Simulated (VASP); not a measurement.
# LaGeIr (I4_1md) in VASP: further runs

Runs on LaGeIr. Level: PBE. Tasks: single point, relaxation of cell and atoms.

Program: VASP 6.6.1. These are calculated values, not measurements. Logs are shortened: lines on timing, memory, paths and dates and some standing lists are left out, and cuts for length are marked.

## (1) The structure

It takes space group I4_1md (No. 109, tetragonal). The conventional cell has a = 4.375 Å, b = 4.375 Å, c = 14.235 Å, α = 90.00°, β = 90.00°, γ = 90.00°. Around Ir (site symmetry 2mm) lie 3 Ge at 2.45 to 2.46 Å. La (site symmetry 2mm) has 6 Ir at 3.12 to 3.37 Å and 6 Ge at 3.27 to 3.29 Å as nearest neighbours. Ge (site symmetry 2mm) has 3 Ir at 2.45 to 2.46 Å as nearest neighbours.

The cell comes from a database or a generator and needn't be the stable form of this composition.

## (2) Single point, PBE

INCAR reads:

```
SYSTEM = LaGeIr
  PREC = Accurate
  ENCUT = 520
  EDIFF = 1E-6
  ISMEAR = 0
  SIGMA = 0.012
  LREAL = .False.
  LASPH = .True.
  NELM = 100
  ALGO = Normal
  ISIF = 2
  LWAVE = .False.
  LCHARG = .False.
  GGA = PE
```

KPOINTS reads:

```
Automatic mesh
0
Gamma
  9 9 9
  0 0 0
```

POSCAR reads:

```
LaGeIr
1.0
   -2.1873930700      2.1873930700      7.1175032000
    2.1873930700     -2.1873930700      7.1175032000
    2.1873930700      2.1873930700     -7.1175032000
Ir La Ge
2 2 2
Direct
    0.0881952000      0.0881952000      0.0000000000
    0.8381952000      0.3381952000      0.5000000000
    0.4943316900      0.4943316900      0.0000000000
    0.2443316900      0.7443316900      0.5000000000
    0.9154731100      0.9154731100      0.0000000000
    0.6654731100      0.1654731100      0.5000000000
```

Potentials or basis: VASP PAW PBE potentials, release 64 (Ir, La, Ge_d).

Started as:

```console
> cat potpaw_PBE.64/Ir/POTCAR potpaw_PBE.64/La/POTCAR potpaw_PBE.64/Ge_d/POTCAR > POTCAR
> mpirun -np 1 vasp_std > vasp.out
```

OUTCAR:

```text
SYSTEM = LaGeIr
   PREC = Accurate
   ENCUT = 520
   EDIFF = 1E-6
   ISMEAR = 0
   LREAL = .False.
   LASPH = .True.
   NELM = 100
   ISIF = 2
   GGA = PE

 ion  position               nearest neighbor table
   1  0.088  0.088  0.000-   6 2.45   6 2.45   5 2.46   4 3.12   4 3.12   3 3.37   3 3.37   3 3.37
                             3 3.37
   2  0.838  0.338  0.500-   5 2.45   5 2.45   6 2.46   3 3.12   3 3.12   4 3.37   4 3.37   4 3.37
                             4 3.37
   3  0.494  0.494  0.000-   2 3.12   2 3.12   6 3.27   6 3.27   5 3.29   5 3.29   5 3.29   5 3.29
                             1 3.37   1 3.37   1 3.37   1 3.37
   4  0.244  0.744  0.500-   1 3.12   1 3.12   5 3.27   5 3.27   6 3.29   6 3.29   6 3.29   6 3.29
                             2 3.37   2 3.37   2 3.37   2 3.37
   5  0.915  0.915  0.000-   2 2.45   2 2.45   1 2.46   4 3.27   4 3.27   3 3.29   3 3.29   3 3.29
                             3 3.29
   6  0.665  0.165  0.500-   1 2.45   1 2.45   2 2.46   3 3.27   3 3.27   4 3.29   4 3.29   4 3.29
                             4 3.29

  LATTYP: Found a body centered tetragonal cell.
 ALAT       =     4.3747861400
 C/A-ratio  =     3.2538748054

  Lattice vectors:

 A1 = (  -2.1873930700,   2.1873930700,   7.1175032000)
 A2 = (   2.1873930700,  -2.1873930700,   7.1175032000)
 A3 = (   2.1873930700,   2.1873930700,  -7.1175032000)

Analysis of symmetry for initial positions (statically):
=====================================================================
 Subroutine PRICEL returns:
 Original cell was already a primitive cell.

 Routine SETGRP: Setting up the symmetry group for a
 body centered tetragonal supercell.

 Subroutine GETGRP returns: Found  8 space group operations
 (whereof  4 operations were pure point group operations)
 out of a pool of 16 trial point group operations.

The static configuration has the point symmetry C_2v.
 The point group associated with its full space group is C_4v.

Analysis of symmetry for dynamics (positions and initial velocities):
=====================================================================
 Subroutine PRICEL returns:
 Original cell was already a primitive cell.

 Routine SETGRP: Setting up the symmetry group for a
 body centered tetragonal supercell.

 Subroutine GETGRP returns: Found  8 space group operations
 (whereof  4 operations were pure point group operations)
 out of a pool of 16 trial point group operations.

The dynamic configuration has the point symmetry C_2v.
 The point group associated with its full space group is C_4v.

 Subroutine INISYM returns: Found  8 space group operations
 (whereof  4 operations are pure point group operations),
 and found     1 'primitive' translations

----------------------------------------------------------------------------------------

                                     Primitive cell

  volume of cell :     136.2201

  direct lattice vectors                    reciprocal lattice vectors
    -2.187393070  2.187393070  7.117503200     0.000000000  0.228582602  0.070249354
     2.187393070 -2.187393070  7.117503200     0.228582602  0.000000000  0.070249354
     2.187393070  2.187393070 -7.117503200     0.228582602  0.228582602  0.000000000

  length of vectors
     7.760684808  7.760684808  7.760684808     0.239133807  0.239133807  0.323264616

  position of ions in fractional coordinates (direct lattice)
     0.088195200  0.088195200  0.000000000
     0.838195200  0.338195200  0.500000000
     0.494331690  0.494331690  0.000000000
     0.244331690  0.744331690  0.500000000
     0.915473110  0.915473110  0.000000000
     0.665473110  0.165473110  0.500000000

  ion indices of the primitive-cell ions
   primitive index   ion index
                 1           1
                 2           2
                 3           3
                 4           4
                 5           5
                 6           6

----------------------------------------------------------------------------------------

 KPOINTS: Automatic mesh

Automatic generation of k-mesh.
 Grid dimensions read from file:
 generate k-points for:    9    9    9

 Generating k-lattice:

  Cartesian coordinates                     Fractional coordinates (reciprocal lattice)
     0.000000000  0.025398067  0.007805484     0.111111111 -0.000000000  0.000000000
     0.025398067  0.000000000  0.007805484    -0.000000000  0.111111111  0.000000000
     0.025398067  0.025398067  0.000000000     0.000000000  0.000000000  0.111111111

  Length of vectors
     0.026570423  0.026570423  0.035918291

  Shift w.r.t. Gamma in fractional coordinates (k-lattice)
     0.000000000  0.000000000  0.000000000

 Subroutine IBZKPT returns following result:
 ===========================================

 Found     75 irreducible k-points:

 Following reciprocal coordinates:
            Coordinates               Weight
  0.000000  0.000000  0.000000      1.000000
  0.111111 -0.000000  0.000000      8.000000
  0.222222  0.000000 -0.000000      8.000000
  0.333333  0.000000 -0.000000      8.000000
  0.444444  0.000000 -0.000000      8.000000
  0.111111  0.111111  0.000000      8.000000
[... 16 lines left out ...]
 -0.333333  0.333333  0.000000      4.000000
  0.444444  0.444444 -0.000000      8.000000
 [... further k-points ...]
   k-points           NKPTS =     75   k-points in BZ     NKDIM =     75   number of bands    NBANDS=     40
   number of dos      NEDOS =    301   number of ions     NIONS =      6
   total plane-waves  NPLWV = 216000
   dimension x,y,z NGX =    60 NGY =   60 NGZ =   60
   dimension x,y,z NGXF=   120 NGYF=  120 NGZF=  120
   ions per type =               2   2   2
   NGX,Y,Z   is equivalent  to a cutoff of  12.85, 12.85, 12.85 a.u.
   NGXF,Y,Z  is equivalent  to a cutoff of  25.71, 25.71, 25.71 a.u.
 SYSTEM =  LaGeIr
   PREC   = accura    normal or accurate (medium, high low for compatibility)
   ISTART =      0    job   : 0-new  1-cont  2-samecut
   ICHARG =      2    charge: 1-file 2-atom 10-const
   ISPIN  =      1    spin polarized calculation?
   LNONCOLLINEAR =      F non collinear calculations
   LSORBIT =      F    spin-orbit coupling
   LASPH  =      T    aspherical Exc in radial PAW
   ENCUT  =  520.0 eV  38.22 Ry    6.18 a.u.  14.43 14.43 14.43*2*pi/ulx,y,z
   NELM   =    100;   NELMIN=  2; NELMDL= -5     # of ELM steps
   EDIFF  = 0.1E-05   stopping-criterion for ELM
   LREAL  =      F    real-space projection
   EDIFFG = 0.1E-04   stopping-criterion for IOM
   NSW    =      0    number of steps for IOM
   IBRION =     -1    ionic relax: 0-MD 1-quasi-New 2-CG
   NFREE  =      0    steps in history (QN), initial steepest desc. (CG)
   ISIF   =      2    stress and relaxation
   ISYM   =      2    0-nonsym 1-usesym 2-fastsym
   POTIM  = 0.5000    time-step for ionic-motion
   TEBEG  =    0.0;   TEEND  =   0.0 temperature during run
   PSTRESS=    0.0 pullay stress
   NELECT =      68.0000    total number of electrons
   NUPDOWN=      -1.0000    fix difference up-down
   EMIN   =  10.00;   EMAX   =-10.00  energy-range for DOS
   EFERMI =   0.00;   METHOD = LEGACY
   ISMEAR =     0;   SIGMA  =   0.01  broadening in eV -4-tet -1-fermi 0-gaus
   EFERMI_NEDOS =   21; number of points for ismear=-14 and -15
   IALGO  =     38    algorithm
   IMIX   =      4    mixing-type and parameters
     AMIX     =   0.40;   BMIX     =  1.00
     AMIX_MAG =   1.60;   BMIX_MAG =  1.00
  volume/ion in A,a.u.               =      22.70       153.21
  Fermi-wavevector in a.u.,A,eV,Ry     =   1.298666  2.454122 22.946668  1.686533
  Thomas-Fermi vector in A             =   2.429979
   LORBIT       =      0    0 simple, 1 ext, 2 COOP (PROOUT), +10 PAW based schemes
   GGA     = PE    functional components
   LHFCALC =     F    Hartree Fock is set to
   AEXX    =    0.0000 exact exchange contribution
   IVDW    =     0    specifies the selected vdW correction
   LEPSILON=     F    determine dielectric tensor
   LRPA    =     F    only Hartree local field effects (RPA)
 non-spin polarized calculation
 Gauss-broadening in eV      SIGMA  =   0.01
  energy-cutoff  :      520.00
  volume of cell :      136.22
 maximum number of plane-waves:      3715
 NGX is ok and might be reduce to    60
   NGX = 29   NGY = 29   NGZ = 29

 number of electron      68.0000005 magnetization

 Free energy of the ion-electron system (eV)
  ---------------------------------------------------
  ext. energy  EPLUGINS =         0.00000000
  ---------------------------------------------------
  free energy    TOTEN  =       -41.56814531 eV

  energy without entropy =      -41.56779388  energy(sigma->0) =      -41.56796960

 E-fermi :   7.8877     XC(G=0): -11.0106

 val. band max:        7.8743492371   @ k =   0.3333   0.2222   0.1111
 cond. band min:       7.8883367355   @ k =  -0.4444   0.3333  -0.0000
 fundamental gap:      0.0139874983
 Fermi energy:         7.8876565624

 k-point     1 :       0.0000    0.0000    0.0000
  band No.  band energies     occupation
      1     -24.5443      2.00000
      2     -24.5035      2.00000
      3     -16.1994      2.00000
      4     -16.1975      2.00000
      5     -16.1709      2.00000
      6     -16.1709      2.00000
[... 32 lines left out ...]
     39      10.0307      0.00000
     40      10.0317      0.00000

 k-point     2 :       0.1111   -0.0000    0.0000
  band No.  band energies     occupation
      1     -24.5418      2.00000
      2     -24.5032      2.00000
      3     -16.1991      2.00000
      4     -16.1972      2.00000
      5     -16.1710      2.00000
      6     -16.1709      2.00000
[... 32 lines left out ...]
     39      10.0311      0.00000
     40      10.0338      0.00000

 k-point     3 :       0.2222    0.0000   -0.0000
  band No.  band energies     occupation
      1     -24.5354      2.00000
      2     -24.5027      2.00000
      3     -16.1983      2.00000
      4     -16.1966      2.00000
      5     -16.1711      2.00000
      6     -16.1708      2.00000
[... 32 lines left out ...]
     39      10.0063      0.00000
     40      10.0290      0.00000

 k-point     4 :       0.3333    0.0000   -0.0000
  band No.  band energies     occupation
      1     -24.5276      2.00000
      2     -24.5026      2.00000
      3     -16.1973      2.00000
      4     -16.1959      2.00000
      5     -16.1712      2.00000
      6     -16.1707      2.00000
[... 32 lines left out ...]
     39       9.9955      0.00000
     40      10.0699      0.00000
[... 772 lines left out ...]
     39      10.1157      0.00000
     40      10.1990      0.00000

 k-point    23 :      -0.3333    0.3333    0.0000
  band No.  band energies     occupation
      1     -24.5164      2.00000
      2     -24.4981      2.00000
      3     -16.1952      2.00000
      4     -16.1941      2.00000
      5     -16.1722      2.00000
      6     -16.1709      2.00000
[... 32 lines left out ...]
     39      10.0950      0.00000
     40      10.1693      0.00000

 k-point    24 :       0.4444    0.4444   -0.0000
  band No.  band energies     occupation
      1     -24.5032      2.00000
      2     -24.5021      2.00000
      3     -16.1935      2.00000
      4     -16.1934      2.00000
      5     -16.1720      2.00000
      6     -16.1719      2.00000
[... 32 lines left out ...]
     39      10.1712      0.00000
     40      10.2076      0.00000

 [... further k-points ...]

------------------------ aborting loop because EDIFF is reached ----------------------------------------

  FORCE on cell =-STRESS in cart. coord.  units (eV):
  Direction    XX          YY          ZZ          XY          YZ          ZX
  --------------------------------------------------------------------------------------
  -------------------------------------------------------------------------------------
  Total        1.0910895      1.0910895      1.5539907      0.0000000      0.0000000      0.0000000
  in kB       12.8330429     12.8330429     18.2775368      0.0000000      0.0000000      0.0000000
  external PRESSURE =      14.6478742 kB  Pullay stress =       0.0000000 kB

 VOLUME and BASIS-vectors are now :
 -----------------------------------------------------------------------------
  energy-cutoff  :      520.00
  volume of cell :      136.22
      direct lattice vectors                 reciprocal lattice vectors
    -2.187393070  2.187393070  7.117503200     0.000000000  0.228582602  0.070249354
     2.187393070 -2.187393070  7.117503200     0.228582602  0.000000000  0.070249354
     2.187393070  2.187393070 -7.117503200     0.228582602  0.228582602  0.000000000

 POSITION                                       TOTAL-FORCE (eV/Angst)
 -----------------------------------------------------------------------------------
      0.00000      0.00000      1.25546         0.000000     -0.000000      0.016952
      0.00000      2.18739      4.81421        -0.000000      0.000000      0.016952
      0.00000      0.00000      7.03681        -0.000000     -0.000000      0.000638
      2.18739     -0.00000      3.47806        -0.000000     -0.000000      0.000638
      0.00000      0.00000     13.03177         0.000000     -0.000000     -0.017590
      0.00000      2.18739      2.35551        -0.000000      0.000000     -0.017590
 -----------------------------------------------------------------------------------
    total drift:                                0.000000      0.000000     -0.003074

  FREE ENERGIE OF THE ION-ELECTRON SYSTEM (eV)
  ---------------------------------------------------
  free  energy   TOTEN  =       -41.5681453064 eV

  energy  without entropy=      -41.5677938850  energy(sigma->0) =      -41.56796960
```

Wall time 11 min (1 thread of Intel Xeon 6975P-C (Granite Rapids), shared host); peak memory 0.77 GiB.

What came out:

```yaml
Free_energy: -41.5681 eV
Pressure: 1.5 GPa
Largest_force: 0.018 eV/Å
Band_gap_on_the_k_mesh: none (metal or under the smearing width)
```

Forces in eV/Å, atoms in the order of the input:
```
Ir   0.000  0.000  0.017
Ir   0.000  0.000  0.017
La   0.000  0.000  0.001
La   0.000  0.000  0.001
Ge   0.000  0.000 -0.018
Ge   0.000  0.000 -0.018
```

Stress tensor (GPa, compression positive):
```
1.28 0.00 0.00
0.00 1.28 0.00
0.00 0.00 1.83
```

The run has no spin-orbit coupling, so splittings on Ir, La are missing.

## (3) Relaxation of cell and atoms, PBE

INCAR reads:

```
PREC = Accurate
ENCUT = 580
EDIFF = 1E-6
ISMEAR = -1
SIGMA = 0.05
LREAL = False
LASPH = True
NELM = 80
ALGO = Normal
ISIF = 3
LWAVE = False
LCHARG = False
GGA = PE
IBRION = 2
NSW = 40
EDIFFG = -0.02
```

KPOINTS reads:

```
Automatic mesh
0
Gamma
  9 9 9
```

POSCAR is that of step 2.

Potentials or basis: VASP PAW PBE potentials, release 64 (Ir, La, Ge).

Started as:

```console
> cat potpaw_PBE.64/Ir/POTCAR potpaw_PBE.64/La/POTCAR potpaw_PBE.64/Ge/POTCAR > POTCAR
> mpirun -np 1 vasp_std > vasp.out
```

It took 37 min on 1 thread of Intel Xeon Platinum 8488C (Sapphire Rapids), shared host; peak memory 0.89 GiB.

Results (log left out):

```
Free energy                            : -41.5533 eV
Relaxed volume                         : 23.04 Å³/atom
Relaxed cell                           : a = 7.806 Å, b = 7.806 Å, c = 7.806 Å, α = 147.31°, β = 147.31°, γ = 46.90°
Space group after relaxing (to 0.05 Å) : I4_1md (No. 109)
Energy gained by relaxing              : 1.8 meV/atom
Ionic steps                            : 3
Pressure after relaxing                : 0.0 GPa
Largest force after relaxing           : 0.015 eV/Å
Band gap on the k mesh                 : none (metal or under the smearing width)
```

Forces in eV/Å, atoms in the order of the input:
```
Ir   0.000  0.000 -0.015
Ir   0.000  0.000 -0.015
La   0.000  0.000  0.000
La   0.000  0.000  0.000
Ge   0.000  0.000  0.015
Ge   0.000  0.000  0.015
```

Stress tensor (GPa, compression positive):
```
-0.07  0.00  0.00
 0.00 -0.07  0.00
 0.00  0.00  0.08
```

The path:
```csv
step,energy change (eV),largest force (eV/Å),pressure (GPa),volume (Å³)
1,0.0000,0.0167,1.68,136.22
2,0.0085,0.0408,-2.15,140.97
3,-0.0106,0.0152,-0.02,138.23
```

Final structure:
```cif
data_structure
_symmetry_space_group_name_H-M 'P 1'
_symmetry_Int_Tables_number 1
_cell_length_a 7.8060
_cell_length_b 7.8060
_cell_length_c 7.8060
_cell_angle_alpha 147.311
_cell_angle_beta 147.311
_cell_angle_gamma 46.904
_cell_volume 138.23
loop_
_atom_site_label
_atom_site_type_symbol
_atom_site_fract_x
_atom_site_fract_y
_atom_site_fract_z
_atom_site_occupancy
Ir1 Ir 0.08818 0.08818 0.00000 1
Ir2 Ir 0.83818 0.33818 0.50000 1
La1 La 0.49436 0.49436 0.00000 1
La2 La 0.24436 0.74436 0.50000 1
Ge1 Ge 0.91546 0.91546 0.00000 1
Ge2 Ge 0.66546 0.16546 0.50000 1
```

Levels at points of the mesh, in eV from the Fermi level:
```csv
k point,band 22,band 23,band 24,band 25,band 26,band 27
"(0.00, 0.00, 0.00)",-0.38,-0.38,0.65,0.65,0.65,1.07
```

The run has no spin-orbit coupling, so splittings on Ir, La are missing.

## (4) Single point, PBE

INCAR reads:

```
PREC = Accurate ; ENCUT = 520
EDIFF = 1E-7 ; ISMEAR = 0
SIGMA = 0.015 ; LREAL = F
LASPH = T ; NELM = 100
ALGO = Normal ; ISIF = 2
LWAVE = F ; LCHARG = T
GGA = PE ; LELF = T
LVHAR = T
```

KPOINTS reads:

```
regular mesh
0
Gamma
  9 9 9
```

POSCAR is that of step 3.

Potentials or basis: VASP PAW PBE potentials, release 64 (Ir, La, Ge_d).

Started as:

```console
> cat potpaw_PBE.64/Ir/POTCAR potpaw_PBE.64/La/POTCAR potpaw_PBE.64/Ge_d/POTCAR > POTCAR
> mpirun -np 1 vasp_std > vasp.out
```

It took 18 min on 1 thread of Intel Xeon Platinum 8259CL at 2.50GHz (Skylake/Cascade Lake), shared host; peak memory 0.79 GiB.

The run converged. Its results:

```
Free energy            : -41.5682 eV
Pressure               : 1.4 GPa
Largest force          : 0.018 eV/Å
Band gap on the k mesh : none (metal or under the smearing width)
```

Forces in eV/Å, atoms in the order of the input:
```
Ir   0.000  0.000  0.017
Ir   0.000  0.000  0.017
La   0.000  0.000  0.001
La   0.000  0.000  0.001
Ge   0.000  0.000 -0.018
Ge   0.000  0.000 -0.018
```

Stress tensor (GPa, compression positive):
```
1.27 0.00 0.00
0.00 1.27 0.00
0.00 0.00 1.81
```

Levels at points of the mesh, in eV from the Fermi level:
| k point | band 32 | band 33 | band 34 | band 35 | band 36 | band 37 |
| --- | --- | --- | --- | --- | --- | --- |
| (0.00, 0.00, 0.00) | -0.42 | -0.42 | 0.63 | 0.64 | 0.64 | 1.06 |

## (5) The runs side by side

```tsv
task	potentials or basis	cell	cutoff (eV)	smearing	gap on the mesh (eV)	pressure (GPa)	largest force (eV/Å)
single point	VASP PAW PBE potentials, release 64 (Ir, La, Ge_d)	as given	520	gaussian 0.012 eV	none	1.5	0.02
relaxation of cell and atoms	VASP PAW PBE potentials, release 64 (Ir, La, Ge)	relaxed	580	fermi-dirac 0.05 eV	none	0.0	0.02
single point	VASP PAW PBE potentials, release 64 (Ir, La, Ge_d)	as given	520	gaussian 0.015 eV	none	1.4	0.02
```

Alike in all rows: level PBE; no spin polarisation; k mesh 9 × 9 × 9.

Absolute energies hang on the potentials; compare differences alone.
